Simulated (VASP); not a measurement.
# SrAl2H2 in VASP: further runs

Runs on SrAl2H2. Level: r2SCAN. Tasks: relaxation of cell and atoms, single point.

All numbers are computed with VASP 6.6.1; they aren't measurements. Logs are shortened: lines on timing, memory, paths and dates and some standing lists are left out, and cuts for length are marked.

**1. The cell of the first run**

The typed cell holds 5 atoms: a = 4.554 Å, b = 4.554 Å, c = 4.752 Å, α = 90.00°, β = 90.00°, γ = 60.00°.

**2. Relaxation of cell and atoms, r2SCAN**

POSCAR reads:

```
SrAl2H2
1.0
    2.2770780000      3.9440100000      0.0000000000
   -2.2770780000      3.9440100000      0.0000000000
    0.0000000000      0.0000000000      4.7515070000
H Al Sr
2 2 1
Direct
    0.3333000000      0.3334000000      0.0976000000
    0.6667000000      0.6666000000      0.9024000000
    0.3333000000      0.3334000000      0.4589000000
    0.6667000000      0.6666000000      0.5411000000
    0.0000000000      0.0000000000      0.0000000000
```

INCAR.step1 reads:

```
PREC = Accurate
ENCUT = 600
ISMEAR = -5
SIGMA = 0.1
LREAL = False
LASPH = True
NELM = 60
GGA = PE
ALGO = Normal
EDIFF = 1E-4
LWAVE = True
LCHARG = False
```

INCAR.step2 reads:

```
PREC = Accurate
ENCUT = 600
EDIFF = 1E-6
ISMEAR = -5
SIGMA = 0.1
LREAL = False
LASPH = True
NELM = 60
ALGO = Normal
ISIF = 3
LWAVE = False
LCHARG = False
METAGGA = R2SCAN
LMIXTAU = True
IBRION = 2
NSW = 60
EDIFFG = -0.01
ISTART = 1
```

KPOINTS reads:

```
Automatic mesh
0
Gamma
  5 5 4
```

Potentials or basis: VASP PAW PBE potentials, release 64 (H, Al, Sr_sv).

Command:

```
$ cat potpaw_PBE.64/H/POTCAR potpaw_PBE.64/Al/POTCAR potpaw_PBE.64/Sr_sv/POTCAR > POTCAR
$ cp INCAR.step1 INCAR
$ mpirun -np 1 vasp_std > vasp.out
$ cp INCAR.step2 INCAR
$ mpirun -np 1 vasp_std > vasp.out
```

OUTCAR:

```text
PREC = Accurate
   ENCUT = 600
   EDIFF = 1E-6
   ISMEAR = -5
   LREAL = False
   LASPH = True
   NELM = 60
   ISIF = 3
   METAGGA = R2SCAN
   IBRION = 2
   NSW = 60
   EDIFFG = -0.01
   ISTART = 1

 ion  position               nearest neighbor table
   1  0.333  0.333  0.098-   3 1.72   5 2.67   5 2.67   5 2.67
   2  0.667  0.667  0.902-   4 1.72   5 2.67   5 2.67   5 2.67
   3  0.333  0.333  0.459-   1 1.72   4 2.66   4 2.66   4 2.66   5 3.42   5 3.42   5 3.42   5 3.68
                             5 3.68   5 3.68
   4  0.667  0.667  0.541-   2 1.72   3 2.66   3 2.66   3 2.66   5 3.42   5 3.42   5 3.42   5 3.68
                             5 3.68   5 3.68
   5  0.000  0.000  0.000-   2 2.67   1 2.67   2 2.67   1 2.67   2 2.67   1 2.67   3 3.42   4 3.42
                             4 3.42   3 3.42   4 3.42   3 3.42   4 3.68   3 3.68   3 3.68   4 3.68

  LATTYP: Found a hexagonal cell.
 ALAT       =     4.5541518528
 C/A-ratio  =     1.0433352145

  Lattice vectors:

 A1 = (   2.2770780000,  -3.9440100000,   0.0000000000)
 A2 = (   2.2770780000,   3.9440100000,   0.0000000000)
 A3 = (   0.0000000000,   0.0000000000,   4.7515070000)

Analysis of symmetry for initial positions (statically):
=====================================================================
 Subroutine PRICEL returns:
 Original cell was already a primitive cell.

 Routine SETGRP: Setting up the symmetry group for a
 hexagonal supercell.

 Subroutine GETGRP returns: Found  4 space group operations
 (whereof  4 operations were pure point group operations)
 out of a pool of 24 trial point group operations.

The static configuration has the point symmetry C_2h.

Analysis of symmetry for dynamics (positions and initial velocities):
=====================================================================
 Subroutine PRICEL returns:
 Original cell was already a primitive cell.

 Routine SETGRP: Setting up the symmetry group for a
 hexagonal supercell.

 Subroutine GETGRP returns: Found  4 space group operations
 (whereof  4 operations were pure point group operations)
 out of a pool of 24 trial point group operations.

The dynamic configuration has the point symmetry C_2h.

 Subroutine INISYM returns: Found  4 space group operations
 (whereof  4 operations are pure point group operations),
 and found     1 'primitive' translations

----------------------------------------------------------------------------------------

                                     Primitive cell

[... 120 lines left out ...]
  Fermi-wavevector in a.u.,A,eV,Ry     =   0.974481  1.841501 12.920264  0.949613
  Thomas-Fermi vector in A             =   2.104944
   LORBIT       =      0    0 simple, 1 ext, 2 COOP (PROOUT), +10 PAW based schemes
   METAGGA = R2SCAN    functional components
   LHFCALC =     F    Hartree Fock is set to
   AEXX    =    0.0000 exact exchange contribution
   IVDW    =     0    specifies the selected vdW correction
   LEPSILON=     F    determine dielectric tensor
   LRPA    =     F    only Hartree local field effects (RPA)
 conjugate gradient relaxation of ions
 non-spin polarized calculation
 Fermi weights with tetrahedron method with Bloechl corrections
  energy-cutoff  :      600.00
  volume of cell :       85.34
 maximum number of plane-waves:      2869
   NGX = 19   NGY = 19   NGZ = 19

--------------------------------------- Ionic step        1  -------------------------------------------

 number of electron      17.9999999 magnetization

 Free energy of the ion-electron system (eV)
  ---------------------------------------------------
  ext. energy  EPLUGINS =         0.00000000
  ---------------------------------------------------
  free energy    TOTEN  =       -37.31188867 eV

  energy without entropy =      -37.31188867  energy(sigma->0) =      -37.31188867

------------------------ aborting loop because EDIFF is reached ----------------------------------------

  FORCE on cell =-STRESS in cart. coord.  units (eV):
  Direction    XX          YY          ZZ          XY          YZ          ZX
  --------------------------------------------------------------------------------------
  -------------------------------------------------------------------------------------
  Total       -0.4384156     -0.4333902     -0.5947805      0.0043511      0.0005125     -0.0008877
  in kB       -8.2303680     -8.1360276    -11.1658038      0.0816840      0.0096219     -0.0166656
  external PRESSURE =      -9.1773998 kB  Pullay stress =       0.0000000 kB
[... 299 lines left out ...]
--------------------------------------- Ionic step        9  -------------------------------------------

 number of electron      17.9999999 magnetization

 Free energy of the ion-electron system (eV)
  ---------------------------------------------------
  ext. energy  EPLUGINS =         0.00000000
  ---------------------------------------------------
  free energy    TOTEN  =       -37.31810584 eV

  energy without entropy =      -37.31810584  energy(sigma->0) =      -37.31810584

 E-fermi :   4.2474     XC(G=0):  -9.4525

 val. band max:        4.4768904831   @ k =   0.0000   0.0000   0.5000
 cond. band min:       4.1693454812   @ k =   0.0000   0.4000   0.0000
 fundamental gap:     -0.3075450019
 Fermi energy:         4.2473934550

 k-point     1 :       0.0000    0.0000    0.0000
  band No.  band energies     occupation
      1     -33.2048      2.00000
      2     -14.6194      2.00000
      3     -14.5606      2.00000
      4     -14.5605      2.00000
      5      -5.0922      2.00000
      6      -0.5550      2.00000
      7       0.5266      2.00000
      8       3.5625      2.00000
      9       3.5654      2.00000
     10       4.5899      0.00000
     11       6.9619      0.00000
     12       6.9621      0.00000
     13       8.1919      0.00000
[... 354 lines left out ...]
  band No.  band energies     occupation
      1     -33.1983      2.00000
      2     -14.6726      2.00000
      3     -14.6220      2.00000
      4     -14.6126      2.00000
      5      -2.8899      2.00000
      6      -2.3716      2.00000
      7       0.5447      2.00000
      8       0.9446      2.00000
      9       1.7099      2.00000
     10       6.3856     -0.01860
     11       6.8937      0.00000
     12       7.1465      0.00000
     13       7.8997      0.00000

 [... further k-points ...]

------------------------ aborting loop because EDIFF is reached ----------------------------------------

  FORCE on cell =-STRESS in cart. coord.  units (eV):
  Direction    XX          YY          ZZ          XY          YZ          ZX
  --------------------------------------------------------------------------------------
  -------------------------------------------------------------------------------------
  Total       -0.0098116     -0.0112680      0.0190357     -0.0012613     -0.0001115      0.0001931
  in kB       -0.1866502     -0.2143555      0.3621232     -0.0239939     -0.0021213      0.0036742
  external PRESSURE =      -0.0129609 kB  Pullay stress =       0.0000000 kB
[... 20 lines left out ...]
  FREE ENERGIE OF THE ION-ELECTRON SYSTEM (eV)
  ---------------------------------------------------
  free  energy   TOTEN  =       -37.3181058423 eV

  energy  without entropy=      -37.3181058423  energy(sigma->0) =      -37.31810584

 reached required accuracy - stopping structural energy minimisation
```

OSZICAR.step1:

```text
N       E                     dE             d eps       ncg     rms          rms(c)
DAV:   1     0.629744393039E+02    0.62974E+02   -0.85425E+03   858   0.135E+03
DAV:   2    -0.136231143830E+02   -0.76598E+02   -0.74688E+02  1048   0.203E+02
DAV:   3    -0.178673732847E+02   -0.42443E+01   -0.42356E+01  1323   0.449E+01
DAV:   4    -0.180202127770E+02   -0.15284E+00   -0.15306E+00  1270   0.711E+00
DAV:   5    -0.180224671260E+02   -0.22543E-02   -0.22539E-02  1256   0.874E-01    0.130E+01
DAV:   6    -0.175119453177E+02    0.51052E+00   -0.43759E-01  1038   0.427E+00    0.755E+00
DAV:   7    -0.173697314294E+02    0.14221E+00   -0.88094E-01  1068   0.589E+00    0.195E+00
DAV:   8    -0.173751527567E+02   -0.54213E-02   -0.69615E-02  1143   0.160E+00    0.243E+00
DAV:   9    -0.173741547421E+02    0.99801E-03   -0.35403E-03  1255   0.366E-01    0.244E+00
DAV:  10    -0.173690660054E+02    0.50887E-02   -0.11936E-02  1088   0.738E-01    0.440E+00
DAV:  11    -0.173817340589E+02   -0.12668E-01   -0.38583E-02  1066   0.139E+00    0.114E+01
DAV:  12    -0.173710628062E+02    0.10671E-01   -0.24161E-02  1031   0.113E+00    0.533E+00
DAV:  13    -0.173678657822E+02    0.31970E-02   -0.22131E-02  1122   0.103E+00    0.383E-01
DAV:  14    -0.173680180180E+02   -0.15224E-03   -0.13964E-03  1284   0.241E-01    0.138E-01
DAV:  15    -0.173679932178E+02    0.24800E-04   -0.34066E-05   779   0.451E-02
   1 F= -.17367993E+02 E0= -.17367993E+02  d E =0.000000E+00
```

It took 5.6 min on 1 thread of Intel Xeon 6975P-C (Granite Rapids), shared host; peak memory 0.28 GiB.

Results:

- Free energy: -37.3181 eV
- Relaxed volume: 16.84 Å³/atom
- Relaxed cell: a = 4.530 Å, b = 4.529 Å, c = 4.740 Å, α = 90.00°, β = 90.00°, γ = 59.99°
- Space group after relaxing (to 0.1 Å): P-3m1 (No. 164)
- Energy gained by relaxing: 1.2 meV/atom
- Ionic steps: 9
- Pressure after relaxing: 0.0 GPa
- Largest force after relaxing: 0.010 eV/Å
- Band gap on the k mesh: zero (bands 9 and 10 overlap by 0.31 eV)

Forces in eV/Å, atoms in the order of the input:
```
H    0.000  0.000  0.010
H    0.000  0.000 -0.010
Al   0.000  0.000 -0.004
Al   0.000  0.000  0.004
Sr   0.000  0.000  0.000
```

The path:
| step | energy change (eV) | largest force (eV/Å) | pressure (GPa) | volume (Å³) |
| --- | --- | --- | --- | --- |
| 1 | 0.0000 | 0.1481 | -0.92 | 85.34 |
| 2 | -0.0052 | 0.0441 | -0.01 | 84.14 |
| 3 | -0.0052 | 0.0383 | -0.05 | 84.19 |
| 4 | -0.0057 | 0.0236 | 0.02 | 84.08 |
| 5 | -0.0057 | 0.0244 | 0.01 | 84.07 |
| 6 | -0.0058 | 0.0263 | 0.03 | 84.05 |
| 7 | -0.0059 | 0.0300 | 0.06 | 84.02 |
| 8 | -0.0060 | 0.0248 | 0.04 | 84.07 |
| 9 | -0.0062 | 0.0098 | 0.00 | 84.22 |

Final structure:
```xyz
5
Lattice="2.2652 3.9234 0.0000 -2.2643 3.9229 0.0000 0.0000 0.0000 4.7396" Properties=species:S:1:pos:R:3 pbc="T T T"
H     0.0001    2.6155    0.4779
H     0.0008    5.2308    4.2617
Al    0.0001    2.6156    2.1751
Al    0.0008    5.2307    2.5645
Sr    0.0000    0.0000    0.0000
```

Caveat: the PAW data sets were made with another functional, which shifts forces and pressure a little; tetrahedron occupations give inexact forces and stress in metals.

**3. Relaxation of cell and atoms, r2SCAN**

POSCAR is that of step 2.

INCAR.step1 reads:

```
SYSTEM = SrAl2H2
ALGO = Normal
EDIFF = 1E-4
ENCUT = 600
GGA = PE
ISMEAR = -5
LASPH = .TRUE.
LCHARG = .FALSE.
LREAL = .FALSE.
LWAVE = .TRUE.
NELM = 60
PREC = Accurate
SIGMA = 0.1
```

INCAR.step2 reads:

```
SYSTEM = SrAl2H2
ALGO = Normal
EDIFF = 1E-6
EDIFFG = -0.01
ENCUT = 600
IBRION = 2
ISIF = 3
ISMEAR = -5
ISTART = 1
LASPH = .TRUE.
LCHARG = .FALSE.
LMIXTAU = .TRUE.
LREAL = .FALSE.
LWAVE = .FALSE.
METAGGA = R2SCAN
NELM = 60
NSW = 60
PREC = Accurate
SIGMA = 0.1
```

KPOINTS reads:

```
k-points
0
G
  5 5 4
  0 0 0
```

Potentials or basis: VASP PAW PBE potentials, release 64 (H, Al, Sr_sv).

Command:

```
$ cat potpaw_PBE.64/H/POTCAR potpaw_PBE.64/Al/POTCAR potpaw_PBE.64/Sr_sv/POTCAR > POTCAR
$ cp INCAR.step1 INCAR
$ mpirun -np 1 vasp_std > vasp.out
$ cp INCAR.step2 INCAR
$ mpirun -np 1 vasp_std > vasp.out
```

Run time: 5.4 min. Hardware: 1 thread of Intel Xeon 6975P-C (Granite Rapids), shared host; peak memory 0.28 GiB.

The run converged. Its results:

| Item | Value |
| --- | --- |
| Free energy | -37.3181 eV |
| Relaxed volume | 16.84 Å³/atom |
| Relaxed cell | a = 4.530 Å, b = 4.529 Å, c = 4.740 Å, α = 90.00°, β = 90.00°, γ = 59.99° |
| Space group after relaxing (to 0.1 Å) | P-3m1 (No. 164) |
| Energy gained by relaxing | 1.2 meV/atom |
| Ionic steps | 9 |
| Pressure after relaxing | 0.0 GPa |
| Largest force after relaxing | 0.010 eV/Å |
| Band gap on the k mesh | zero (bands 9 and 10 overlap by 0.31 eV) |

Forces in eV/Å, atoms in the order of the input:
```
H    0.000  0.000  0.010
H    0.000  0.000 -0.010
Al   0.000  0.000 -0.004
Al   0.000  0.000  0.004
Sr   0.000  0.000  0.000
```

Step by step:
| step | energy change (eV) | largest force (eV/Å) | pressure (GPa) | volume (Å³) |
| --- | --- | --- | --- | --- |
| 1 | 0.0000 | 0.1481 | -0.92 | 85.34 |
| 2 | -0.0052 | 0.0441 | -0.01 | 84.14 |
| 3 | -0.0052 | 0.0383 | -0.05 | 84.19 |
| 4 | -0.0057 | 0.0236 | 0.02 | 84.08 |
| 5 | -0.0057 | 0.0244 | 0.01 | 84.07 |
| 6 | -0.0058 | 0.0263 | 0.03 | 84.05 |
| 7 | -0.0059 | 0.0300 | 0.06 | 84.02 |
| 8 | -0.0060 | 0.0248 | 0.04 | 84.07 |
| 9 | -0.0062 | 0.0098 | 0.00 | 84.22 |

Final structure:
```
CELL_PARAMETERS angstrom
2.26518 3.92341 0.00000
-2.26429 3.92289 -0.00001
0.00001 -0.00001 4.73960
ATOMIC_POSITIONS crystal
H 0.33331 0.33339 0.10083
H 0.66669 0.66661 0.89917
Al 0.33330 0.33341 0.45892
Al 0.66670 0.66660 0.54108
Sr 0.00000 0.00000 0.00000
```

Levels at points of the mesh, in eV from the Fermi level:
| k point | band 7 | band 8 | band 9 | band 10 | band 11 | band 12 |
| --- | --- | --- | --- | --- | --- | --- |
| (0.00, 0.00, 0.00) | -3.72 | -0.68 | -0.68 | 0.34 | 2.71 | 2.71 |
| (0.00, 0.00, 0.50) | -2.90 | 0.23 | 0.23 | 1.12 | 1.12 | 1.65 |

Caveat: the PAW data sets were made with another functional, which shifts forces and pressure a little; tetrahedron occupations give inexact forces and stress in metals.

**4. Single point, r2SCAN**

POSCAR is that of step 3.

INCAR.step1 reads:

```
SYSTEM = SrAl2H2
PREC = Accurate ; ENCUT = 520
ISMEAR = -5 ; SIGMA = 0.1
LREAL = .False. ; LASPH = .True.
NELM = 60 ; NBANDS = 17
GGA = PE ; ALGO = Normal
EDIFF = 1E-4 ; LWAVE = .True.
LCHARG = .False.
```

INCAR.step2 reads:

```
SYSTEM = SrAl2H2
PREC = Accurate ; ENCUT = 520
EDIFF = 1E-6 ; ISMEAR = -5
SIGMA = 0.1 ; LREAL = .False.
LASPH = .True. ; NELM = 60
ALGO = Normal ; ISIF = 2
LWAVE = .False. ; LCHARG = .False.
METAGGA = R2SCAN ; LMIXTAU = .True.
NBANDS = 17 ; ISTART = 1
```

KPOINTS reads:

```
Automatic mesh
0
Gamma
  7 7 6
  0 0 0
```

Command:

```
$ cat potpaw_PBE.64/H/POTCAR potpaw_PBE.64/Al/POTCAR potpaw_PBE.64/Sr_sv/POTCAR > POTCAR
$ cp INCAR.step1 INCAR
$ mpirun -np 1 vasp_std > vasp.out
$ cp INCAR.step2 INCAR
$ mpirun -np 1 vasp_std > vasp.out
```

Wall time 9.6 min (1 thread of Intel Xeon 8259CL, shared host); peak memory 0.31 GiB.

Results (log left out):

* Free energy: -37.3377 eV
* Pressure: -1.0 GPa
* Largest force: 0.151 eV/Å
* Band gap on the k mesh: zero (bands 9 and 10 overlap by 0.35 eV)

Forces in eV/Å, atoms in the order of the input:
```
H    0.000  0.000  0.151
H    0.000  0.000 -0.151
Al   0.000  0.000 -0.087
Al   0.000  0.000  0.087
Sr   0.000  0.000  0.000
```

Stress tensor (GPa, compression positive):
```
-0.93  0.01  0.00
 0.01 -0.92  0.00
 0.00  0.00 -1.03
```

Levels at points of the mesh, in eV from the Fermi level:
```tsv
k point	band 6	band 7	band 8	band 9	band 10	band 11	band 12	band 13
(0.00, 0.00, 0.00)	-4.70	-3.66	-0.65	-0.65	0.34	2.72	2.72	3.96
(0.00, 0.00, 0.50)	-7.28	-2.86	0.24	0.25	1.16	1.16	1.64	1.97
```

Caveat: the PAW data sets were made with another functional, which shifts forces and pressure a little; tetrahedron occupations give inexact forces and stress in metals.
